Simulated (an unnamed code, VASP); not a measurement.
# B28P27 (start site: B_i (4-fold void)): VASP beside the unnamed code

Wanted: the spread between two codes on one cell, functional and k mesh. Of the first pair: The structure shown is the start of the unnamed-code relaxation below; VASP solves that cell, so the two are compared at the walk's first step.

Method: plane waves, with VASP 6.6.1 beside it; r2SCAN, in the unnamed code.

## 1. Starting point

The cell holds 55 atoms: 28 B and 27 P. Its edges and angles: a = 9.623 Å, b = 9.623 Å, c = 9.623 Å, α = 60.0°, β = 60.0°, γ = 60.0°. It derives from BP (BP (F-43m)). Nearest the centre at fractional (0.750, 0.083, 0.750): B28 at 0.05 Å, B3 at 1.92 Å, B24 at 1.95 Å, B19 at 1.96 Å, B21 at 1.98 Å, P55 at 2.22 Å, P40 at 2.26 Å, P48 at 2.26 Å. The cell carries charge +1.

Coordinates:

```
B P
1.0
     0.00000    6.80456    6.80456
     6.80456    0.00000    6.80456
     6.80456    6.80456    0.00000
B P
28 27
Direct
  0.00139 0.00468 0.99939
  0.00222 0.00255 0.32700
  0.99445 0.00001 0.66745
  0.99926 0.33571 0.00400
  0.00456 0.33564 0.33138
  0.00335 0.33719 0.66208
  0.00587 0.66291 0.99768
  0.00028 0.66936 0.32725
  0.99816 0.67277 0.66601
  0.33970 0.99794 0.99777
  0.32871 0.00272 0.33086
  0.32741 0.00344 0.66932
  0.33954 0.33260 0.99731
  0.33480 0.33725 0.33396
  0.33921 0.33082 0.66305
  0.33624 0.66964 0.00017
  0.33748 0.66765 0.32740
  0.32709 0.66910 0.66953
  0.66612 0.00561 0.99965
  0.66260 0.00237 0.33808
  0.66695 0.00363 0.66064
  0.66156 0.33351 0.00527
  0.67269 0.33104 0.33313
  0.67193 0.33155 0.66785
  0.67156 0.66266 0.00217
  0.66500 0.66342 0.33957
  0.66889 0.66273 0.66352
  0.75616 0.08024 0.74752
  0.25341 0.24382 0.25182
  0.25083 0.24399 0.58455
  0.24396 0.25013 0.91958
  0.24837 0.57830 0.25470
  0.25237 0.58679 0.57730
  0.24895 0.58289 0.92249
  0.25564 0.91243 0.25058
  0.24896 0.92292 0.58042
  0.25431 0.91166 0.91476
  0.57761 0.24930 0.25333
  0.58619 0.24977 0.57742
  0.58685 0.24504 0.92022
  0.58768 0.58253 0.24447
  0.58876 0.58196 0.58399
  0.58504 0.58596 0.91033
  0.58321 0.92032 0.25238
  0.57845 0.92068 0.58638
  0.58701 0.91233 0.92028
  0.91605 0.25527 0.25041
  0.91131 0.25442 0.58218
  0.91338 0.24869 0.91503
  0.91726 0.57913 0.24797
  0.91085 0.58596 0.58290
  0.92267 0.58140 0.91292
  0.92010 0.91977 0.24437
  0.91262 0.92051 0.58005
  0.91306 0.91957 0.91300
```

## 2. The unnamed code: relaxation, r2SCAN

The unnamed code runs on its PAW soft_1 files.

The two programs are compared at the cell with which this relaxation starts, whose forces are those of its first step.

input.yaml reads:

```yaml
crystal:
  lattice:
    - [0.0, 2.26818541, 2.26818541]
    - [2.26818541, 0.0, 2.26818541]
    - [2.26818541, 2.26818541, 0.0]
  atoms:
    - { symbol: B, position: [0.0, 0.0, 0.0] }
    - { symbol: P, position: [0.75, 0.75, 0.75] }
  supercell: [3, 3, 3]
  defects: [{ interstitial: { symbol: B, position: [0.75, 0.083333, 0.75] } }]
total_charge: 1
basis:
  ecutwfc: 500
  xc_grid: 2
hamiltonian:
  xc: r2scan
  pseudopotentials: { kind: paw, paw: { folder: soft_1 } }
kpoints:
  mp_grid: { grid: [2, 2, 2], shift: [0.5, 0.5, 0.5] }
scf:
  occupations: { method: fixed }
  max_iter: 100
output:
  forces: true
  charged_corrections: { epsilon: 9.31, static_epsilon: 9.42 }
relax:
  f_tol: 0.02
  max_steps: 80
  random_displacement: { amplitude: 0.05, seed: 4973 }
checkpoint:
  write: "../qp1.relax.run"
  compress: false
  write_wavefunctions: true
  write_every: 100000
```

The run is started by

```sh
> dft run input.yaml --threads 4 --pin off --max-ram 7536MiB --backend cpu --events-out ev --progress --plain --runs-dir out
```

Numbers of over 12 decimals in the logs are rounded to 6 here.

What it wrote:

```text
Engine: dft, x86_64-unknown-linux-gnu
Pseudopotentials: kind: paw
Pseudopotential: B, paw, valence charge 3, recommended cutoff 500 eV (meta_gga), soft_1/B.paw
Pseudopotential: P, paw, valence charge 5, recommended cutoff 500 eV (meta_gga), soft_1/P.paw
Functional definition: r2SCAN
  parameter k0 = 0.174
  parameter k1 = 0.065
  parameter a1 = 4.9479
  exchange = r2scan_x(k0 = k0, k1 = k1, a1 = a1)
  correlation = r2scan_c
Crystal: 55 atoms, lattice volume = 630.129 Å³
Basis set: ecut = 500 eV, 16049 PW (Γ), exchange–correlation on 144×144×144 points (8 copies of the dense FFT grid, shifted against one another)
Bands: 164, of which v1, the nominal top of the filled ones, is band 109 counted from 1 (108 counted from 0)
Symmetry: 1 space group operations
k-points: 4 of 8 (time reversal used)
Non-local potential: B, projectors of the file, l = 0: 2, l = 1: 2, l = 2: 1
Non-local potential: P, projectors of the file, l = 0: 2, l = 1: 2, l = 2: 1
PAW form: soft (Blöchl's): semilocal exchange-correlation on the pseudo side does not see the compensation charge
PAW frozen core: B, regenerated for the run's functional (the file was generated under x = pbe(κ = 0.804, μ = 0.219515), c = pbe(β = 0.066725))
PAW frozen core: P, regenerated for the run's functional (the file was generated under x = pbe(κ = 0.804, μ = 0.219515), c = pbe(β = 0.066725))
PAW one-centre angular grid: B, 302 points (default); XC on 223 of its mesh's 2233 points in the sphere
PAW one-centre angular grid: P, 302 points (default); XC on 160 Gauss nodes
Initial density: superposition of atomic densities (chi_scale 0.1, normalization cell, long waves kept (reshape's long-wave potential 0.02 eV rms))
Initial wavefunctions: pseudopotential atomic-orbital guess
Functional: x = r2scan, c = r2scan; τ floored in thin density (d = 2e-4 eV/Å³)
SCF iter   1: F=—  HF=-24919.546773 eV  |F-HF|=—  |Δ(HF+E_count)|=         —  Δρ=8.60e-2  dr2=5.10e1  dr2_τ=5.76e0  ethr=3.10e-3  ⟨swp⟩=6.0  Hψ=2322  notcnv=0  defer=208
preconditioner: auto → Resta (q_TF=auto, 2.286 Å⁻¹)  ε∞=4.5  [insulator: Δε(μ)=0.990 eV  Ē_g=11.677 eV  n_scr=136 (ndim 8)  ℏωp=21.8 eV  f_vac=0.000  ε∞_Penn≈4.5]
SCF iter   2: F=—  HF=-24909.837829 eV  |F-HF|=—  |Δ(HF+E_count)|=    9.71e0  Δρ=4.28e-2  dr2=1.12e1  dr2_τ=2.40e-1  ethr=3.10e-3  ⟨swp⟩=3.0  Hψ=1149  notcnv=0  defer=211
SCF iter   3: F=—  HF=-24908.751282 eV  |F-HF|=—  |Δ(HF+E_count)|=    1.09e0  Δρ=8.54e-3  dr2=5.04e-1  dr2_τ=1.69e-2  ethr=3.10e-3  ⟨swp⟩=2.0  Hψ=781  notcnv=0  defer=204
SCF iter   4: F=—  HF=-24908.778374 eV  |F-HF|=—  |Δ(HF+E_count)|=   2.71e-2  Δρ=1.57e-3  dr2=1.25e-2  dr2_τ=7.97e-4  ethr=2.31e-4  ⟨swp⟩=2.2  Hψ=852  notcnv=0  defer=212
SCF iter   5: F=—  HF=-24908.782672 eV  |F-HF|=—  |Δ(HF+E_count)|=   4.30e-3  Δρ=3.52e-4  dr2=1.77e-3  dr2_τ=7.07e-5  ethr=5.74e-6  ⟨swp⟩=3.8  Hψ=890  notcnv=0  defer=212
SCF iter   6: F=—  HF=-24908.782398 eV  |F-HF|=—  |Δ(HF+E_count)|=   2.74e-4  Δρ=6.83e-5  dr2=4.24e-5  dr2_τ=1.29e-6  ethr=8.12e-7  ⟨swp⟩=3.0  Hψ=830  notcnv=0  defer=212
SCF iter   7: F=-24908.782398 eV  HF=-24908.782398 eV  |F-HF|=3.64e-7  |Δ(HF+E_count)|=   3.60e-7  Δρ=1.36e-5  dr2=1.12e-6  dr2_τ=6.43e-8  ethr=4.59e-9  ⟨swp⟩=6.0  Hψ=2184  notcnv=0
SCF 1 converged in 7 iterations: F = -24908.782398 eV  dr2 = 1.12e-6
  greatest PAW one-centre occupation: 0.769 electrons in one spin orbital (limit 2), on the P atom at site 39 (counted from 0), in its partial waves of l = 0
relax step   1: F+E_penalty+E_count = -24908.78239797 eV  Δ(F+E_penalty+E_count) = +0.000e0 eV  max|allowed force component| = 2.902e0 eV/Å  Δτ_max = 0.0000 Å  (7 SCF iters, dr2 threshold 1.00e-5 eV, accepted)
Initial density: handed on by an earlier stage of this run
Initial wavefunctions: those handed on with the density
iter 1 solved again at ethr=1.16e-4 eV; its pass at ethr=3.10e-3 eV (dr2=2.53e-1 eV) is discarded
SCF iter   1: F=—  HF=-24910.185870 eV  |F-HF|=—  |Δ(HF+E_count)|=         —  Δρ=7.13e-3  dr2=2.65e-1  dr2_τ=1.31e-1  ethr=1.16e-4  ⟨swp⟩=2.0  Hψ=2378  notcnv=0  defer=211
preconditioner: auto → Resta (q_TF=auto, 2.286 Å⁻¹)  ε∞=4.7  [insulator: Δε(μ)=1.046 eV  Ē_g=11.407 eV  n_scr=136 (ndim 8)  ℏωp=21.8 eV  f_vac=0.000  ε∞_Penn≈4.7]
SCF iter   2: F=—  HF=-24910.256816 eV  |F-HF|=—  |Δ(HF+E_count)|=   7.09e-2  Δρ=3.95e-3  dr2=6.88e-2  dr2_τ=6.25e-4  ethr=1.16e-4  ⟨swp⟩=2.2  Hψ=730  notcnv=0  defer=212
SCF iter   3: F=—  HF=-24910.256312 eV  |F-HF|=—  |Δ(HF+E_count)|=   5.04e-4  Δρ=5.59e-4  dr2=1.56e-3  dr2_τ=1.24e-4  ethr=3.16e-5  ⟨swp⟩=4.0  Hψ=907  notcnv=0  defer=212
SCF iter   4: F=—  HF=-24910.256622 eV  |F-HF|=—  |Δ(HF+E_count)|=   3.10e-4  Δρ=1.23e-4  dr2=9.79e-5  dr2_τ=3.23e-6  ethr=7.17e-7  ⟨swp⟩=2.0  Hψ=857  notcnv=0  defer=212
[...]
k-point 2: bands = [... 105 lower, 8.0909, 8.5899, 8.7633, 9.9581, 11.1139, 11.2969, 11.6286, 11.8059, ... 51 higher]
  k-point 3: bands = [... 105 lower, 8.0913, 8.5900, 8.7640, 9.9586, 11.1140, 11.2971, 11.6260, 11.8074, ... 51 higher]
--- Relaxed structure (6 steps of the walk, 6 accepted, 0 SCFs on fresh bases) ---
  F+E_penalty+E_count = -24910.62041453 eV   max|allowed force component| = 1.848e-2 eV/Å
  atoms:
    - { symbol: B, position: [0.00180158, 0.000893981, 0.00042503] }
    - { symbol: P, position: [0.250949, 0.250148, 0.249607] }
    - { symbol: B, position: [0.00204197, 0.00083263, 0.329857] }
    - { symbol: P, position: [0.250931, 0.250278, 0.582139] }
    - { symbol: B, position: [-0.00411415, 0.00201964, 0.667599] }
    - { symbol: P, position: [0.250094, 0.250539, 0.916186] }
    - { symbol: B, position: [0.000680854, 0.333773, -0.000651229] }
    - { symbol: P, position: [0.250633, 0.583679, 0.249304] }
    - { symbol: B, position: [0.00184209, 0.334889, 0.329883] }
    - { symbol: P, position: [0.250920, 0.583955, 0.582236] }
    - { symbol: B, position: [0.00179323, 0.334838, 0.666524] }
    - { symbol: P, position: [0.250940, 0.583978, 0.915788] }
    - { symbol: B, position: [0.00184155, 0.664320, 0.000464493] }
    - { symbol: P, position: [0.250923, 0.916608, 0.249577] }
    - { symbol: B, position: [0.000895466, 0.666959, 0.332571] }
    - { symbol: P, position: [0.252975, 0.916237, 0.581857] }
    - { symbol: B, position: [0.00203543, 0.664257, 0.666452] }
    - { symbol: P, position: [0.250926, 0.916508, 0.915921] }
    - { symbol: B, position: [0.331246, 0.000823753, 0.00066497] }
    - { symbol: P, position: [0.583456, 0.250279, 0.249600] }
    - { symbol: B, position: [0.333826, 0.000699323, 0.332428] }
    - { symbol: P, position: [0.578863, 0.255386, 0.577608] }
    - { symbol: B, position: [0.333680, 0.000733035, 0.666348] }
    - { symbol: P, position: [0.578610, 0.255378, 0.921011] }
    - { symbol: B, position: [0.331273, 0.334894, 0.000465494] }
    - { symbol: P, position: [0.583555, 0.583964, 0.249588] }
    - { symbol: B, position: [0.333920, 0.333943, 0.332568] }
    - { symbol: P, position: [0.583231, 0.585945, 0.581873] }
    - { symbol: B, position: [0.331219, 0.335081, 0.666449] }
    - { symbol: P, position: [0.583454, 0.583968, 0.915921] }
    - { symbol: B, position: [0.333925, 0.666964, -0.000462879] }
    - { symbol: P, position: [0.583229, 0.916245, 0.251576] }
    - { symbol: B, position: [0.333962, 0.666999, 0.332610] }
    - { symbol: P, position: [0.583204, 0.916219, 0.581845] }
    - { symbol: B, position: [0.333824, 0.666831, 0.666305] }
    - { symbol: P, position: [0.578856, 0.911997, 0.921012] }
    - { symbol: B, position: [0.669036, 0.00211123, -0.00570473] }
    - { symbol: P, position: [0.917473, 0.250544, 0.248795] }
    - { symbol: B, position: [0.667713, 0.000735491, 0.332296] }
    - { symbol: P, position: [0.922382, 0.255442, 0.577266] }
    - { symbol: B, position: [0.669401, 0.0024552, 0.668028] }
    - { symbol: P, position: [0.917436, 0.250507, 0.916155] }
    - { symbol: B, position: [0.667835, 0.334849, 0.00042046] }
    - { symbol: P, position: [0.917113, 0.583987, 0.249609] }
    - { symbol: B, position: [0.667775, 0.335085, 0.329883] }
    - { symbol: P, position: [0.917242, 0.583968, 0.582131] }
    - { symbol: B, position: [0.669030, 0.328766, 0.667665] }
    - { symbol: P, position: [0.917459, 0.583188, 0.916178] }
    - { symbol: B, position: [0.667761, 0.664315, 0.000662304] }
    - { symbol: P, position: [0.917246, 0.916504, 0.249591] }
    - { symbol: B, position: [0.667668, 0.666848, 0.332444] }
    - { symbol: P, position: [0.922387, 0.911910, 0.577498] }
    - { symbol: B, position: [0.667707, 0.666697, 0.666344] }
    - { symbol: P, position: [0.922369, 0.911665, 0.921067] }
    - { symbol: B, position: [0.751567, 0.083648, 0.749351] }
```

It took 2.1 min on 4 threads of Intel Xeon Platinum 8375C at 2.90GHz (Ice Lake), shared host; peak memory 3.1 GiB.

Reading the cycles: dr2 is the Hartree energy of the density residual (eV), the measure of convergence; HF is the Harris–Foulkes estimate of the energy, which meets the free energy F at convergence.

## 3. VASP: single point, r2SCAN, start cell, pair 1

The same cell, functional and mesh now go to VASP, with its own data sets.

Lines of VASP's logs that name or quote its potential files are left out.

INCAR reads:

```
SYSTEM = B28P27
PREC = Accurate
ENCUT = 460
EDIFF = 1E-06
NELM = 120
ISMEAR = 0
SIGMA = 0.01
LREAL = Auto
ALGO = Normal
METAGGA = R2SCAN
LASPH = .TRUE.
NELECT = 218
NBANDS = 152
LORBIT = 11
LWAVE = .FALSE.
LCHARG = .FALSE.
ISIF = 2
ISYM = 0
GGA_COMPAT = .FALSE.
EFERMI = MIDGAP
LMIXTAU = .TRUE.
KPAR = 4
```

POSCAR reads:

```
B28P27
1.0
    0.0000000000      6.8045562257      6.8045562257
    6.8045562257      0.0000000000      6.8045562257
    6.8045562257      6.8045562257      0.0000000000
B P
28 27
Direct
    0.0013865710      0.0046820100      0.9993880571
    0.0022188074      0.0025504970      0.3269994289
    0.9944519527      0.0000091115      0.6674521966
    0.9992588789      0.3357075648      0.0040039349
    0.0045550362      0.3356423144      0.3313772310
    0.0033493000      0.3371912031      0.6620830735
    0.0058713601      0.6629106808      0.9976819943
    0.0002776081      0.6693584194      0.3272517599
    0.9981587337      0.6727668709      0.6660071355
    0.3396959219      0.9979369705      0.9977745793
    0.3287146032      0.0027172970      0.3308584609
    0.3274078318      0.0034404889      0.6693158009
    0.3395373516      0.3325995002      0.9973101846
    0.3348019951      0.3372487380      0.3339587366
    0.3392057356      0.3308184142      0.6630453699
    0.3362421331      0.6696421264      0.0001696657
    0.3374757918      0.6676519158      0.3273993081
    0.3270884134      0.6690952869      0.6695272034
    0.6661191927      0.0056057293      0.9996475156
    0.6626047828      0.0023717197      0.3380797254
    0.6669487105      0.0036305086      0.6606435234
    0.6615596008      0.3335092583      0.0052693370
    0.6726876593      0.3310418674      0.3331322315
    0.6719282417      0.3315492481      0.6678502388
    0.6715561380      0.6626569537      0.0021699431
    0.6649971504      0.6634210006      0.3395719608
    0.6688904242      0.6627279356      0.6635201989
    0.7561603328      0.0802448362      0.7475186230
    0.2534117498      0.2438239093      0.2518229614
    0.2508260559      0.2439918115      0.5845487741
    0.2439581576      0.2501312273      0.9195769412
    0.2483680704      0.5782973010      0.2547010330
    0.2523669352      0.5867906543      0.5773005424
    0.2489484904      0.5828942944      0.9224905772
    0.2556374644      0.9124304795      0.2505808525
    0.2489574549      0.9229221997      0.5804212456
    0.2543111472      0.9116639343      0.9147606829
    0.5776058526      0.2492978886      0.2533279824
    0.5861939953      0.2497699988      0.5774192864
    0.5868481158      0.2450369936      0.9202156309
    0.5876755026      0.5825320371      0.2444726658
    0.5887644788      0.5819583039      0.5839866507
    0.5850430018      0.5859616510      0.9103291669
    0.5832145945      0.9203193114      0.2523799412
    0.5784537403      0.9206807604      0.5863828393
    0.5870052899      0.9123305465      0.9202765459
    0.9160508479      0.2552732967      0.2504062636
    0.9113060859      0.2544201918      0.5821791118
    0.9133781534      0.2486917506      0.9150342496
    0.9172561432      0.5791303458      0.2479692935
    0.9108509496      0.5859630471      0.5829039203
    0.9226748655      0.5813991198      0.9129186083
    0.9201009283      0.9197721780      0.2443667809
    0.9126224098      0.9205060980      0.5800537712
    0.9130637317      0.9195709893      0.9129952482
```

KPOINTS reads:

```
Points of the shifted mesh
8
Reciprocal
 0.2500000000  0.2500000000  0.2500000000 1
 0.2500000000  0.2500000000  0.7500000000 1
 0.2500000000  0.7500000000  0.2500000000 1
 0.2500000000  0.7500000000  0.7500000000 1
 0.7500000000  0.2500000000  0.2500000000 1
 0.7500000000  0.2500000000  0.7500000000 1
 0.7500000000  0.7500000000  0.2500000000 1
 0.7500000000  0.7500000000  0.7500000000 1
```

The projector-augmented-wave data sets are B and P (PBE family, release 64).

The run is started by

```sh
> mpirun -np 8 vasp_std
```

What it wrote:

```text
[banner, memory and clock lines left out]
running    8 mpi-ranks, on    1 nodes
[...]
|                                                                             |
|           W    W    AA    RRRRR   N    N  II  N    N   GGGG   !!!           |
|           W    W   A  A   R    R  NN   N  II  NN   N  G    G  !!!           |
|           W    W  A    A  R    R  N N  N  II  N N  N  G       !!!           |
|           W WW W  AAAAAA  RRRRR   N  N N  II  N  N N  G  GGG   !            |
|           WW  WW  A    A  R   R   N   NN  II  N   NN  G    G                |
|           W    W  A    A  R    R  N    N  II  N    N   GGGG   !!!           |
|                                                                             |
|     For optimal performance we recommend to set                             |
|       NCORE = 2 up to number-of-cores-per-socket                            |
|     NCORE specifies how many cores store one orbital (NPAR=cpu/NCORE).      |
|     This setting can greatly improve the performance of VASP for DFT.       |
[...]
DAV:   5    -0.524715996456E+03   -0.31638E-01   -0.31559E-01  3024   0.113E+00BRMIX: very serious problems
 the old and the new charge density differ
 old charge density:   219.00000 new  218.00000
BRMIX: very serious problems
 the old and the new charge density differ
 old charge density:   219.00000 new  218.00000
BRMIX: very serious problems
 the old and the new charge density differ
 old charge density:   219.00000 new  218.00000
BRMIX: very serious problems
 the old and the new charge density differ
 old charge density:   219.00000 new  218.00000
    0.419E+01
DAV:   6    -0.495312070831E+03    0.29404E+02   -0.26816E+01  2736   0.109E+01    0.254E+01
DAV:   7    -0.467059508505E+03    0.28253E+02   -0.62195E+00  3008   0.594E+00    0.507E+00
DAV:   8    -0.471654039170E+03   -0.45945E+01   -0.10064E+01  2592   0.761E+00    0.236E+00
DAV:   9    -0.474447315028E+03   -0.27933E+01   -0.13526E+00  2640   0.337E+00    0.140E+00
[...]
DAV:  17    -0.474526889603E+03    0.10142E-03   -0.23446E-05  2944   0.168E-02    0.597E-03
DAV:  18    -0.474526886146E+03    0.34573E-05   -0.54663E-06  2672   0.766E-03    0.451E-03
DAV:  19    -0.474526885800E+03    0.34594E-06   -0.40385E-07  1496   0.206E-03
   1 F= -.47452689E+03 E0= -.47452689E+03  d E =0.000000E+00
```

Parts of OUTCAR (step 3):

```text
  Total       -4.3554398     -3.9064847     -3.6800936     -3.8370349     -3.1140456     -1.9251311
  in kB      -11.0742209     -9.9326993     -9.3570732     -9.7561152     -7.9178293     -4.8948736
  external PRESSURE =     -10.1213312 kB  Pullay stress =       0.0000000 kB

 POSITION                                       TOTAL-FORCE (eV/Angst)
 -----------------------------------------------------------------------------------
      6.83225      6.80983      0.04129        -0.981110     -0.309887     -0.299399
      2.24244      2.24018      0.03245         0.264633      0.402367      0.265314
      4.54178     11.30852      6.76687         0.392710     -0.536950      0.519301
      2.31159      6.82676      9.08385        -0.838232     -0.815912     -0.527552
      4.53877      2.28587      2.31489        -0.321712     -0.021611     -0.767290
      6.79962      4.52797      2.31723         0.223220     -0.027002     -0.963285
     11.29960      6.82874      4.55077         0.679426     -0.620643     -0.521046
      6.78149      2.22869      4.55658         0.275629      0.243977     -0.531992
      9.10976     11.32391     11.36991        -0.991713     -0.084544     -0.373560
     13.57993      9.10089      9.10200         0.434602     -0.426834     -0.524856
      2.26984      4.48810      2.25525        -0.170964      1.252614      0.237796
      4.57781      6.78226      2.25128        -0.804697      0.441409     -0.073549
      9.04945      9.09665      4.57359         0.288770     -0.342249     -1.002936
      4.56727      4.55062      4.57301        -0.709090      0.098981     -1.563752
[...]
-----------------------------------------------------------------------------------
    total drift:                                0.021075      0.018596     -0.001120

  FREE ENERGIE OF THE ION-ELECTRON SYSTEM (eV)
  ---------------------------------------------------
  free  energy   TOTEN  =      -474.5268857997 eV

  energy  without entropy=     -474.5268857997  energy(sigma->0) =     -474.52688580

[... 2 further parts left out ...]
```

The run ends at a pressure of -1.01 GPa, with forces up to 2.9 eV/Å.

## 4. Comparison

Known differences besides the potentials themselves: VASP keeps PBE cores, the unnamed code makes them for the functional; fixed occupations in the unnamed code, narrow Gaussian smearing in VASP; the cutoff is 500 eV in the unnamed code and 460 eV in VASP (PREC = Accurate, projectors in real space). Total energies have different zeros and are not compared.

Forces on 8 of the 55 atoms, those with the largest forces and the largest differences (eV/Å; atoms numbered as in POSCAR):

```csv
atom,"unnamed code x, y, z","VASP x, y, z"
B14,"-0.709, 0.098, -1.568","-0.709, 0.099, -1.564"
P30,"1.028, -0.444, 1.298","1.024, -0.441, 1.290"
P36,"-0.843, 0.575, -0.574","-0.832, 0.577, -0.572"
P40,"1.829, -1.184, 0.650","1.820, -1.180, 0.647"
P42,"0.682, -1.593, -1.016","0.681, -1.587, -1.007"
P48,"-0.692, 1.056, 2.309","-0.688, 1.055, 2.301"
P54,"-2.011, 0.155, 0.274","-1.994, 0.161, 0.273"
P55,"0.115, 2.902, 0.034","0.116, 2.882, 0.035"
```

The forces differ by 4.3 meV/Å r.m.s., which is 0.6 % of the r.m.s. force of 0.773 eV/Å (both taken over all components). The cell carries a charge of +1 e against a uniform background, so its pressure also hangs on how the neutralising background is counted, and in a defect's cell a gap may be the spacing between its levels.

(Continued in part 2 of 2.)

[Lines on the potential files, build, host, timing and source positions are cut from VASP's logs without a mark.]

[Logs are printed without paths, hosts, clocks, repeated set-up lines and the standing remarks that a program may print on its own settings, such as how far it seeks lower states.]

[Hosts, paths, dates, database ids (printed as entryN), source tags and the programs' standing remarks are cut or masked in the printed files.]

[VASP runs that did not converge can be left out without a line of their own.]
